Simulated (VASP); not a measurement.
A run of VASP 6.6.1:

The input INCAR:

```
  ALGO = Normal
  EDIFF = 1E-7
  ENCUT = 520
  ISIF = 2
  ISMEAR = 0
  ISPIN = 2
  LASPH = True
  LCHARG = False
  LMAXMIX = 4
  LMIXTAU = True
  LORBIT = 11
  LREAL = False
  LWAVE = False
  MAGMOM = 0.6 -0.6 0 0
  METAGGA = R2SCAN
  NELM = 100
  PREC = Accurate
  SIGMA = 0.05
```

File KPOINTS:

```
k-points
0
Gamma
  6 5 3
```

POSCAR

```
CuTe
1.0
    3.0999997600      0.0000000000      0.0000000000
    0.0000000000      4.0199996900      0.0000000000
    0.0000000000      0.0000000000      6.8599994700
Cu Te
2 2
Direct
    0.0000000000      0.5000000000      0.4490000000
    0.5000000000      0.0000000000      0.5510000000
    0.0000000000      0.0000000000      0.2230000000
    0.5000000000      0.5000000000      0.7770000000
```

Potentials or basis: VASP PAW PBE potentials, release 64 (Cu, Te).

The run is started by

```console
$ cat potpaw_PBE.64/Cu/POTCAR potpaw_PBE.64/Te/POTCAR > POTCAR
$ mpirun -np 1 vasp_std > vasp.out
```

Hardware: 1 thread of AMD EPYC 7571, with other jobs on the host.

**Question.** Estimate the wall time of this run.

**Answer.** Run time: 16 min on 1 thread of AMD EPYC 7571, with other jobs on the host, peak memory 0.24 GiB. Counts: scf iterations 21, k points 24.
